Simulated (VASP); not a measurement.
# CaP2Ru2 (I4/mmm) in VASP: further runs

CaP2Ru2 is run at these levels: PBEsol; tasks: single point.

Program: VASP 6.6.1. These are calculated values, not measurements. Logs are shortened: lines on timing, memory, paths and dates and some standing lists are left out, and cuts for length are marked.

## 1. The cell of the first run

It takes space group I4/mmm (No. 139, tetragonal). Conventional cell: a = 4.049 Å, b = 4.049 Å, c = 9.839 Å, α = 90.00°, β = 90.00°, γ = 90.00°. Ca (site symmetry 4/mmm) has 10 P at 3.15 to 3.60 Å and 8 Ru at 3.19 Å and 4 Ca at 4.05 Å within 4.1 Å. Within 3.2 Å of P (site symmetry 4mm) lie 4 Ru at 2.32 Å and 1 P at 2.63 Å and 4 Ca at 3.15 Å. Ru (site symmetry -4m2) has 4 P at 2.32 Å and 4 Ru at 2.86 Å and 4 Ca at 3.19 Å within 3.2 Å.

## 2. Single point, PBEsol (16.13 Å³/atom)

Contents of INCAR:

```
SYSTEM = CaP2Ru2
PREC = Accurate
ENCUT = 520
EDIFF = 1E-6
ISMEAR = 0
SIGMA = 0.1
LREAL = .FALSE.
LASPH = .TRUE.
NELM = 60
ALGO = Normal
ISIF = 2
LWAVE = .FALSE.
LCHARG = .FALSE.
GGA = PS
NBANDS = 32
```

Contents of KPOINTS:

```
Automatic mesh
0
G
  12 12 12
  0 0 0
```

Contents of POSCAR:

```
CaP2Ru2
1.0
   -2.0243320503      2.0243320503      4.9197055254
    2.0243320503     -2.0243320503      4.9197055254
    2.0243320503      2.0243320503     -4.9197055254
Ca P Ru
1 2 2
Direct
    0.0000000000      0.0000000000      0.0000000000
    0.6337817353      0.6337817353      0.0000000000
    0.3662182647      0.3662182647      0.0000000000
    0.7500000000      0.2500000000      0.5000000000
    0.2500000000      0.7500000000      0.5000000000
```

Potentials or basis: VASP PAW PBE potentials, release 64 (Ca_sv, P, Ru_pv).

Started as:

```console
$ cat potpaw_PBE.64/Ca_sv/POTCAR potpaw_PBE.64/P/POTCAR potpaw_PBE.64/Ru_pv/POTCAR > POTCAR
$ mpirun -np 1 vasp_std > vasp.out
```

OUTCAR:

```text
SYSTEM = CaP2Ru2
   PREC = Accurate
   ENCUT = 520
   EDIFF = 1E-6
   ISMEAR = 0
   LREAL = .FALSE.
   LASPH = .TRUE.
   NELM = 60
   ISIF = 2
   GGA = PS

 ion  position               nearest neighbor table
   1  0.000  0.000  0.000-   4 3.19   5 3.19   4 3.19   5 3.19   4 3.19   5 3.19   4 3.19   5 3.19

   2  0.634  0.634  0.000-   5 2.32   4 2.32   4 2.32   5 2.32   3 2.63
   3  0.366  0.366  0.000-   4 2.32   5 2.32   5 2.32   4 2.32   2 2.63
   4  0.750  0.250  0.500-   3 2.32   2 2.32   3 2.32   2 2.32   5 2.86   5 2.86   5 2.86   5 2.86
                             1 3.19   1 3.19   1 3.19   1 3.19
   5  0.250  0.750  0.500-   3 2.32   2 2.32   3 2.32   2 2.32   4 2.86   4 2.86   4 2.86   4 2.86
                             1 3.19   1 3.19   1 3.19   1 3.19

  LATTYP: Found a body centered tetragonal cell.
 ALAT       =     4.0486641006
 C/A-ratio  =     2.4302858440

  Lattice vectors:

 A1 = (  -2.0243320503,   2.0243320503,   4.9197055254)
 A2 = (   2.0243320503,  -2.0243320503,   4.9197055254)
 A3 = (   2.0243320503,   2.0243320503,  -4.9197055254)

Analysis of symmetry for initial positions (statically):
=====================================================================
 Subroutine PRICEL returns:
 Original cell was already a primitive cell.

 Routine SETGRP: Setting up the symmetry group for a
 body centered tetragonal supercell.

 Subroutine GETGRP returns: Found 16 space group operations
 (whereof 16 operations were pure point group operations)
 out of a pool of 16 trial point group operations.

The static configuration has the point symmetry D_4h.

Analysis of symmetry for dynamics (positions and initial velocities):
=====================================================================
 Subroutine PRICEL returns:
 Original cell was already a primitive cell.

 Routine SETGRP: Setting up the symmetry group for a
 body centered tetragonal supercell.

 Subroutine GETGRP returns: Found 16 space group operations
 (whereof 16 operations were pure point group operations)
 out of a pool of 16 trial point group operations.

The dynamic configuration has the point symmetry D_4h.

 Subroutine INISYM returns: Found 16 space group operations
 (whereof 16 operations are pure point group operations),
 and found     1 'primitive' translations

----------------------------------------------------------------------------------------

                                     Primitive cell

  volume of cell :      80.6422

  direct lattice vectors                    reciprocal lattice vectors
    -2.024332050  2.024332050  4.919705525     0.000000000  0.246995052  0.101632099
     2.024332050 -2.024332050  4.919705525     0.246995052  0.000000000  0.101632099
     2.024332050  2.024332050 -4.919705525     0.246995052  0.246995052  0.000000000

  length of vectors
     5.692042073  5.692042073  5.692042073     0.267087325  0.267087325  0.349303752

  position of ions in fractional coordinates (direct lattice)
     0.000000000  0.000000000  0.000000000
     0.633781735  0.633781735  0.000000000
     0.366218265  0.366218265  0.000000000
     0.750000000  0.250000000  0.500000000
     0.250000000  0.750000000  0.500000000

  ion indices of the primitive-cell ions
   primitive index   ion index
                 1           1
                 2           2
                 3           3
                 4           4
                 5           5

----------------------------------------------------------------------------------------

 KPOINTS: Automatic mesh

Automatic generation of k-mesh.
 Grid dimensions read from file:
 generate k-points for:   12   12   12

 Generating k-lattice:

  Cartesian coordinates                     Fractional coordinates (reciprocal lattice)
     0.000000000  0.020582921  0.008469342     0.083333333  0.000000000 -0.000000000
     0.020582921  0.000000000  0.008469342     0.000000000  0.083333333 -0.000000000
     0.020582921  0.020582921  0.000000000     0.000000000  0.000000000  0.083333333

  Length of vectors
     0.022257277  0.022257277  0.029108646

  Shift w.r.t. Gamma in fractional coordinates (k-lattice)
     0.000000000  0.000000000  0.000000000

 Subroutine IBZKPT returns following result:
 ===========================================

 Found    163 irreducible k-points:

 Following reciprocal coordinates:
            Coordinates               Weight
  0.000000  0.000000  0.000000      1.000000
  0.083333  0.000000 -0.000000      8.000000
  0.166667  0.000000 -0.000000      8.000000
  0.250000  0.000000 -0.000000      8.000000
  0.333333  0.000000 -0.000000      8.000000
  0.416667 -0.000000  0.000000      8.000000
[... 16 lines left out ...]
  0.500000  0.166667  0.000000     16.000000
 -0.416667  0.166667 -0.000000     16.000000
 [... further k-points ...]
   k-points           NKPTS =    163   k-points in BZ     NKDIM =    163   number of bands    NBANDS=     32
   number of dos      NEDOS =    301   number of ions     NIONS =      5
   total plane-waves  NPLWV =  74088
   dimension x,y,z NGX =    42 NGY =   42 NGZ =   42
   dimension x,y,z NGXF=    84 NGYF=   84 NGZF=   84
   ions per type =               1   2   2
   NGX,Y,Z   is equivalent  to a cutoff of  12.27, 12.27, 12.27 a.u.
   NGXF,Y,Z  is equivalent  to a cutoff of  24.53, 24.53, 24.53 a.u.
 SYSTEM =  CaP2Ru2
   PREC   = accura    normal or accurate (medium, high low for compatibility)
   ISTART =      0    job   : 0-new  1-cont  2-samecut
   ICHARG =      2    charge: 1-file 2-atom 10-const
   ISPIN  =      1    spin polarized calculation?
   LNONCOLLINEAR =      F non collinear calculations
   LSORBIT =      F    spin-orbit coupling
   LASPH  =      T    aspherical Exc in radial PAW
   ENCUT  =  520.0 eV  38.22 Ry    6.18 a.u.  10.58 10.58 10.58*2*pi/ulx,y,z
   NELM   =     60;   NELMIN=  2; NELMDL= -5     # of ELM steps
   EDIFF  = 0.1E-05   stopping-criterion for ELM
   LREAL  =      F    real-space projection
   EDIFFG = 0.1E-04   stopping-criterion for IOM
   NSW    =      0    number of steps for IOM
   IBRION =     -1    ionic relax: 0-MD 1-quasi-New 2-CG
   NFREE  =      0    steps in history (QN), initial steepest desc. (CG)
   ISIF   =      2    stress and relaxation
   ISYM   =      2    0-nonsym 1-usesym 2-fastsym
   POTIM  = 0.5000    time-step for ionic-motion
   TEBEG  =    0.0;   TEEND  =   0.0 temperature during run
   PSTRESS=    0.0 pullay stress
   NELECT =      48.0000    total number of electrons
   NUPDOWN=      -1.0000    fix difference up-down
   EMIN   =  10.00;   EMAX   =-10.00  energy-range for DOS
   EFERMI =   0.00;   METHOD = LEGACY
   ISMEAR =     0;   SIGMA  =   0.10  broadening in eV -4-tet -1-fermi 0-gaus
   EFERMI_NEDOS =   21; number of points for ismear=-14 and -15
   IALGO  =     38    algorithm
   IMIX   =      4    mixing-type and parameters
     AMIX     =   0.40;   BMIX     =  1.00
     AMIX_MAG =   1.60;   BMIX_MAG =  1.00
  volume/ion in A,a.u.               =      16.13       108.84
  Fermi-wavevector in a.u.,A,eV,Ry     =   1.377107  2.602355 25.802414  1.896424
  Thomas-Fermi vector in A             =   2.502291
   LORBIT       =      0    0 simple, 1 ext, 2 COOP (PROOUT), +10 PAW based schemes
   GGA     = PS    functional components
   LHFCALC =     F    Hartree Fock is set to
   AEXX    =    0.0000 exact exchange contribution
   IVDW    =     0    specifies the selected vdW correction
   LEPSILON=     F    determine dielectric tensor
   LRPA    =     F    only Hartree local field effects (RPA)
 non-spin polarized calculation
 Gauss-broadening in eV      SIGMA  =   0.10
  energy-cutoff  :      520.00
  volume of cell :       80.64
 maximum number of plane-waves:      2194
   NGX = 21   NGY = 21   NGZ = 21

 number of electron      47.9999995 magnetization

 Free energy of the ion-electron system (eV)
  ---------------------------------------------------
  ext. energy  EPLUGINS =         0.00000000
  ---------------------------------------------------
  free energy    TOTEN  =       -38.85028207 eV

  energy without entropy =      -38.84263516  energy(sigma->0) =      -38.84645861

 E-fermi :   8.9779     XC(G=0): -11.7962

 val. band max:        8.9767085471   @ k =  -0.2500   0.2500   0.0833
 cond. band min:       9.0035105010   @ k =  -0.3333   0.1667   0.0833
 fundamental gap:      0.0268019539
 Fermi energy:         8.9779391781

 k-point     1 :       0.0000    0.0000    0.0000
  band No.  band energies     occupation
      1     -33.9263      2.00000
      2     -33.9263      2.00000
      3     -33.6357      2.00000
      4     -33.6357      2.00000
      5     -33.5753      2.00000
      6     -33.5006      2.00000
[... 24 lines left out ...]
     31      13.3093      0.00000
     32      14.6307      0.00000

 k-point     2 :       0.0833    0.0000   -0.0000
  band No.  band energies     occupation
      1     -33.9220      2.00000
      2     -33.9215      2.00000
      3     -33.6414      2.00000
      4     -33.6408      2.00000
      5     -33.5740      2.00000
      6     -33.5018      2.00000
[... 24 lines left out ...]
     31      13.4764      0.00000
     32      14.2330      0.00000

 k-point     3 :       0.1667    0.0000   -0.0000
  band No.  band energies     occupation
      1     -33.9094      2.00000
      2     -33.9071      2.00000
      3     -33.6580      2.00000
      4     -33.6555      2.00000
      5     -33.5702      2.00000
      6     -33.5054      2.00000
[... 24 lines left out ...]
     31      13.7601      0.00000
     32      13.8531      0.00000

 k-point     4 :       0.2500    0.0000   -0.0000
  band No.  band energies     occupation
      1     -33.8889      2.00000
      2     -33.8843      2.00000
      3     -33.6838      2.00000
      4     -33.6789      2.00000
      5     -33.5642      2.00000
      6     -33.5111      2.00000
[... 654 lines left out ...]
     31      13.4781      0.00000
     32      13.8780      0.00000

 k-point    23 :       0.5000    0.1667    0.0000
  band No.  band energies     occupation
      1     -33.8804      2.00000
      2     -33.8800      2.00000
      3     -33.6949      2.00000
      4     -33.6948      2.00000
      5     -33.5373      2.00000
      6     -33.5367      2.00000
[... 24 lines left out ...]
     31      13.6157      0.00000
     32      13.7257      0.00000

 k-point    24 :      -0.4167    0.1667   -0.0000
  band No.  band energies     occupation
      1     -33.9087      2.00000
      2     -33.8447      2.00000
      3     -33.7306      2.00000
      4     -33.6648      2.00000
      5     -33.5452      2.00000
      6     -33.5288      2.00000
[... 24 lines left out ...]
     31      13.6010      0.00000
     32      13.8172      0.00000

 [... further k-points ...]

------------------------ aborting loop because EDIFF is reached ----------------------------------------

  FORCE on cell =-STRESS in cart. coord.  units (eV):
  Direction    XX          YY          ZZ          XY          YZ          ZX
  --------------------------------------------------------------------------------------
  -------------------------------------------------------------------------------------
  Total       -1.3816617     -1.3816617     -1.3647780      0.0000000      0.0000000      0.0000000
  in kB      -27.4504638    -27.4504638    -27.1150241      0.0000000      0.0000000      0.0000000
  external PRESSURE =     -27.3386506 kB  Pullay stress =       0.0000000 kB

 VOLUME and BASIS-vectors are now :
 -----------------------------------------------------------------------------
  energy-cutoff  :      520.00
  volume of cell :       80.64
      direct lattice vectors                 reciprocal lattice vectors
    -2.024332050  2.024332050  4.919705525     0.000000000  0.246995052  0.101632099
     2.024332050 -2.024332050  4.919705525     0.246995052  0.000000000  0.101632099
     2.024332050  2.024332050 -4.919705525     0.246995052  0.246995052  0.000000000

 POSITION                                       TOTAL-FORCE (eV/Angst)
 -----------------------------------------------------------------------------------
      0.00000      0.00000      0.00000        -0.000000     -0.000000     -0.000000
      0.00000      0.00000      6.23604         0.000000      0.000000     -0.006757
      0.00000      0.00000      3.60337         0.000000      0.000000      0.006757
      0.00000      2.02433      2.45985        -0.000000     -0.000000      0.000000
      2.02433      0.00000      2.45985        -0.000000     -0.000000      0.000000
 -----------------------------------------------------------------------------------
    total drift:                               -0.000000     -0.000000     -0.000000

  FREE ENERGIE OF THE ION-ELECTRON SYSTEM (eV)
  ---------------------------------------------------
  free  energy   TOTEN  =       -38.8502820656 eV

  energy  without entropy=      -38.8426351581  energy(sigma->0) =      -38.84645861
```

It took 5.9 min on 1 thread of Intel Xeon 6975P-C (Granite Rapids), shared host; peak memory 0.53 GiB.

What came out:

```
Free energy            : -38.8503 eV
Pressure               : -2.7 GPa
Largest force          : 0.007 eV/Å
Band gap on the k mesh : zero (bands 24 and 25 overlap by 2.28 eV)
```

Forces on the atoms (eV/Å):
```
Ca   0.000  0.000  0.000
P    0.000  0.000 -0.007
P    0.000  0.000  0.007
Ru   0.000  0.000  0.000
Ru   0.000  0.000  0.000
```

Caveat: the PAW data sets were made with another functional, which shifts forces and pressure a little.

## 3. Single point, PBEsol

This run uses another cell than the first one, of 16.26 Å³/atom.

Contents of INCAR:

```
PREC = Accurate
ENCUT = 520
EDIFF = 1E-7
ISMEAR = 0
SIGMA = 0.1
LREAL = False
LASPH = True
NELM = 100
ALGO = Normal
ISIF = 2
LWAVE = False
LCHARG = False
GGA = PS
NBANDS = 32
```

Contents of KPOINTS:

```
Automatic mesh
0
Gamma
  12 12 12
```

Contents of POSCAR:

```
CaP2Ru2
1.0
   -2.0232976856      2.0232976856      4.9636705479
    2.0232976856     -2.0232976856      4.9636705479
    2.0232976856      2.0232976856     -4.9636705479
Ca P Ru
1 2 2
Direct
    0.0000000000      0.0000000000      0.0000000000
    0.6347119234      0.6347119234      0.0000000000
    0.3652880766      0.3652880766      0.0000000000
    0.7500000000      0.2500000000      0.5000000000
    0.2500000000      0.7500000000      0.5000000000
```

Potentials or basis: VASP PAW PBE potentials, release 64 (Ca_sv, P, Ru_pv).

Started as:

```console
$ cat potpaw_PBE.64/Ca_sv/POTCAR potpaw_PBE.64/P/POTCAR potpaw_PBE.64/Ru_pv/POTCAR > POTCAR
$ mpirun -np 1 vasp_std > vasp.out
```

Run time: 7.6 min. Hardware: 1 thread of Intel Xeon 6975P-C (Granite Rapids), shared host; peak memory 0.6 GiB.

Results (log left out):

- Free energy: -38.8380 eV
- Pressure: -3.1 GPa
- Band gap on the k mesh: zero (bands 24 and 25 overlap by 2.29 eV)

Stress tensor (GPa, compression positive):
```
-2.93  0.00  0.00
 0.00 -2.93  0.00
 0.00  0.00 -3.51
```

Levels at points of the mesh, in eV from the Fermi level:
```
           k point  band 21  band 22  band 23  band 24  band 25  band 26  band 27  band 28
(0.00, 0.00, 0.00)    -1.27    -0.60    -0.37    -0.37     0.86     1.13     2.37     2.37
(0.50, 0.00, 0.00)    -2.50    -2.47    -1.60    -0.77     0.87     2.08     2.08     2.99
(0.50, 0.50, 0.00)    -2.68    -1.48    -1.11    -1.06    -0.83     0.61     1.21     1.48
(0.50, 0.50, 0.50)    -0.57    -0.15    -0.15     0.31     1.13     1.69     2.72     3.40
```

Caveat: the cell stands under tension; the PAW data sets were made with another functional, which shifts forces and pressure a little.

The gap in the log of VASP goes by the Fermi energy; the results here count the filled bands.